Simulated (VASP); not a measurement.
Input of a VASP 6.6.1 run:

The input INCAR:

```
SYSTEM = Zr5Sn4Pd4
PREC     = Accurate       ! precision mode
ENCUT    = 400            ! plane-wave cutoff, eV
EDIFF    = 1E-6           ! SCF threshold, eV
ISMEAR   = -1             ! smearing method
SIGMA    = 0.15           ! smearing width, eV
LREAL    = .FALSE.        ! projectors in reciprocal space
LASPH    = .TRUE.         ! aspherical terms in the spheres
NELM     = 120            ! most SCF steps
ALGO     = Normal         ! electronic algorithm
ISIF     = 2              ! what is computed and relaxed
LWAVE    = .FALSE.        ! write WAVECAR
LCHARG   = .FALSE.        ! write CHGCAR
GGA      = PS             ! functional
NBANDS   = 90             ! bands
GGA_COMPAT= .FALSE.
```

The input KPOINTS:

```
regular mesh
0
G
  2 2 2
  0 0 0
```

File POSCAR:

```
Zr5Sn4Pd4
1.0
    6.3627450000      0.0000000000      0.0000000000
    0.0000000000      6.3627450000      0.0000000000
    0.0000000000      0.0000000000      6.3627450000
Zr Sn Pd
5 4 4
Direct
    0.4974739676      0.3729208070      0.4975054006
   -0.0019331279     -0.1263762731      0.4892070954
    0.0836431446      0.3933836732     -0.0112058553
    0.5133476196     -0.0932459182      0.0267651776
    0.7715066375      0.6718483925      0.7489691949
    0.0395898311     -0.0885309721     -0.0279910636
    0.5174024733      0.3453540885      0.0284625582
    0.4888770491     -0.0986838228      0.5237833671
    0.0334289682      0.3857926100      0.4692471567
    0.2220110974      0.1133158723      0.2771445343
    0.7303923071      0.6191510111      0.2347414520
    0.7598450040      0.2028212666      0.7424940022
    0.2629368299      0.6208483917      0.7544699654
```

Potentials or basis: VASP PAW PBE potentials, release 64 (Zr_sv, Sn_d, Pd).

The run is started by

```sh
$ cat potpaw_PBE.64/Zr_sv/POTCAR potpaw_PBE.64/Sn_d/POTCAR potpaw_PBE.64/Pd/POTCAR > POTCAR
$ mpirun -np 1 vasp_std > vasp.out
```

(1) Predict the largest force.

(2) What does it give for the band gap on the k mesh?

Results:

(1) 4.000 eV/Å.

(2) zero (bands 78 and 79 overlap by 0.44 eV).

Caveat: the k points lie up to 0.49 Å⁻¹ apart; the atoms stand as in a frame of molecular dynamics; the PAW data sets were made with another functional, which shifts forces and pressure a little; spin-orbit coupling is left out, which moves the levels of the heavy elements.

Timing: the PBEsol single point behind this (13 atoms in its input) needed 2.2 min of wall time on one MPI rank of Intel Xeon 8481C. The host was shared with other jobs.
